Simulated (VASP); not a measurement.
# TiNbC₂: response to an epitaxial strain

TiNbC₂, R-3m (no. 166), 12 atoms in the cell. AM05, relaxations at fixed in-plane lattice; PAW potentials Nb_sv, Ti_sv, C (PBE set).

## Input

INCAR.step1:
```
ALGO = Normal
EDIFF = 1E-7
EDIFFG = -0.01
ENCUT = 550
GGA = AM
IBRION = 2
ISIF = 3
ISMEAR = 1
KPAR = 8
LASPH = T
LCHARG = F
LREAL = F
LWAVE = F
NELM = 100
NSW = 40
POTIM = 0.5
PREC = Accurate
SIGMA = 0.1
```

INCAR.step2, as INCAR.step1 but for:
```
+ LATTICE_CONSTRAINTS = .FALSE. .FALSE. .TRUE.
```

KPOINTS:
```
k-points
0
Gamma
  10 10 2
```

POSCAR.step1:
```
TiNbC2
1.0
    3.1304357300      0.0000000000      0.0000000000
   -1.5652178600      2.7110368700      0.0000000000
    0.0000000000      0.0000000000     15.2900839300
Nb Ti C
3 3 6
Direct
    0.0000000000      0.0000000000      0.0000000000
    0.6666666700      0.3333333300      0.3333333300
    0.3333333300      0.6666666700      0.6666666700
    0.6666666700      0.3333333300      0.8333333300
    0.3333333300      0.6666666700      0.1666666700
    0.0000000000      0.0000000000      0.5000000000
    0.3333333300      0.6666666700      0.9142354700
    0.0000000000      0.0000000000      0.7524312000
    0.0000000000      0.0000000000      0.2475688000
    0.6666666700      0.3333333300      0.0857645300
    0.6666666700      0.3333333300      0.5809021300
    0.3333333300      0.6666666700      0.4190978700
```

POSCAR.step2:
```
TiNbC2
1.0
    3.0910102603     -0.0000000001      0.0000000000
   -1.5455051253      2.6768934116      0.0000000000
    0.0000000000      0.0000000000     15.1132872848
Nb Ti C
3 3 6
Direct
    1.0000000000      1.0000000000      0.0000000000
    0.6666666700      0.3333333300      0.3333333300
    0.3333333300      0.6666666700      0.6666666700
    0.6666666700      0.3333333300      0.8333333300
    0.3333333300      0.6666666700      0.1666666700
    0.0000000000      1.0000000000      0.5000000000
    0.3333333300      0.6666666700      0.9146394679
    0.0000000000      0.0000000000      0.7520272021
    0.0000000000      0.0000000000      0.2479727979
    0.6666666700      0.3333333300      0.0853605321
    0.6666666700      0.3333333300      0.5813061279
    0.3333333300      0.6666666700      0.4186938721
```

POSCAR.step3:
```
TiNbC2
1.0
    3.0291900551     -0.0000000001      0.0000000000
   -1.5145950228      2.6233555434      0.0000000000
    0.0000000000      0.0000000000     15.1132872848
Nb Ti C
3 3 6
Direct
    1.0000000000      1.0000000000      0.0000000000
    0.6666666700      0.3333333300      0.3333333300
    0.3333333300      0.6666666700      0.6666666700
    0.6666666700      0.3333333300      0.8333333300
    0.3333333300      0.6666666700      0.1666666700
    0.0000000000      1.0000000000      0.5000000000
    0.3333333300      0.6666666700      0.9146394679
    0.0000000000      0.0000000000      0.7520272021
    0.0000000000      0.0000000000      0.2479727979
    0.6666666700      0.3333333300      0.0853605321
    0.6666666700      0.3333333300      0.5813061279
    0.3333333300      0.6666666700      0.4186938721
```

POSCAR.step4:
```
TiNbC2
1.0
    3.0601001577     -0.0000000001      0.0000000000
   -1.5300500740      2.6501244775      0.0000000000
    0.0000000000      0.0000000000     15.1132872848
Nb Ti C
3 3 6
Direct
    1.0000000000      1.0000000000      0.0000000000
    0.6666666700      0.3333333300      0.3333333300
    0.3333333300      0.6666666700      0.6666666700
    0.6666666700      0.3333333300      0.8333333300
    0.3333333300      0.6666666700      0.1666666700
    0.0000000000      1.0000000000      0.5000000000
    0.3333333300      0.6666666700      0.9146394679
    0.0000000000      0.0000000000      0.7520272021
    0.0000000000      0.0000000000      0.2479727979
    0.6666666700      0.3333333300      0.0853605321
    0.6666666700      0.3333333300      0.5813061279
    0.3333333300      0.6666666700      0.4186938721
```

POSCAR.step5:
```
TiNbC2
1.0
    3.1219203629     -0.0000000001      0.0000000000
   -1.5609601765      2.7036623457      0.0000000000
    0.0000000000      0.0000000000     15.1132872848
Nb Ti C
3 3 6
Direct
    1.0000000000      1.0000000000      0.0000000000
    0.6666666700      0.3333333300      0.3333333300
    0.3333333300      0.6666666700      0.6666666700
    0.6666666700      0.3333333300      0.8333333300
    0.3333333300      0.6666666700      0.1666666700
    0.0000000000      1.0000000000      0.5000000000
    0.3333333300      0.6666666700      0.9146394679
    0.0000000000      0.0000000000      0.7520272021
    0.0000000000      0.0000000000      0.2479727979
    0.6666666700      0.3333333300      0.0853605321
    0.6666666700      0.3333333300      0.5813061279
    0.3333333300      0.6666666700      0.4186938721
```

POSCAR.step6:
```
TiNbC2
1.0
    3.1528304655     -0.0000000001      0.0000000000
   -1.5764152278      2.7304312798      0.0000000000
    0.0000000000      0.0000000000     15.1132872848
Nb Ti C
3 3 6
Direct
    1.0000000000      1.0000000000      0.0000000000
    0.6666666700      0.3333333300      0.3333333300
    0.3333333300      0.6666666700      0.6666666700
    0.6666666700      0.3333333300      0.8333333300
    0.3333333300      0.6666666700      0.1666666700
    0.0000000000      1.0000000000      0.5000000000
    0.3333333300      0.6666666700      0.9146394679
    0.0000000000      0.0000000000      0.7520272021
    0.0000000000      0.0000000000      0.2479727979
    0.6666666700      0.3333333300      0.0853605321
    0.6666666700      0.3333333300      0.5813061279
    0.3333333300      0.6666666700      0.4186938721
```

Commands (each step's output is kept before the next begins):
```
cat potpaw_PBE.64/Nb_sv/POTCAR potpaw_PBE.64/Ti_sv/POTCAR potpaw_PBE.64/C/POTCAR > POTCAR
cp INCAR.step1 INCAR
cp POSCAR.step1 POSCAR
mpirun -np 8 vasp_std > vasp.out
# POSCAR: the relaxed cell with a and b scaled by 1
cp INCAR.step2 INCAR
cp POSCAR.step2 POSCAR
mpirun -np 8 vasp_std > vasp.out
# POSCAR: the relaxed cell with a and b scaled by 0.98
cp POSCAR.step3 POSCAR
mpirun -np 8 vasp_std > vasp.out
# POSCAR: the relaxed cell with a and b scaled by 0.99
cp POSCAR.step4 POSCAR
mpirun -np 8 vasp_std > vasp.out
# POSCAR: the relaxed cell with a and b scaled by 1.01
cp POSCAR.step5 POSCAR
mpirun -np 8 vasp_std > vasp.out
# POSCAR: the relaxed cell with a and b scaled by 1.02
cp POSCAR.step6 POSCAR
mpirun -np 8 vasp_std > vasp.out
```

## Result

- d ln c / d ln a, c relaxed at each in-plane lattice: -0.64
- Biaxial modulus (GPa): 607

Cells held at set in-plane strains, c relaxed:

| In-plane strain (%) | c (Å) | In-plane stress (GPa, compression positive) | Energy (meV/atom) |
|---|---|---|---|
| -2.0 | 15.3072 | 13.07 | 17.1 |
| -1.0 | 15.2084 | 6.41 | 4.3 |
| 0.0 | 15.1133 | 0.04 | 0.0 |
| 1.0 | 15.0144 | -5.77 | 3.6 |
| 2.0 | 14.9228 | -11.19 | 14.6 |

Limits: a metal's c can move with the k mesh, which wasn't varied here.

VASP 6.6.1 took 2653 s on 8 cores (Intel Xeon Platinum 8259CL @ 2.50GHz (Skylake/Cascade Lake)), a shared host.
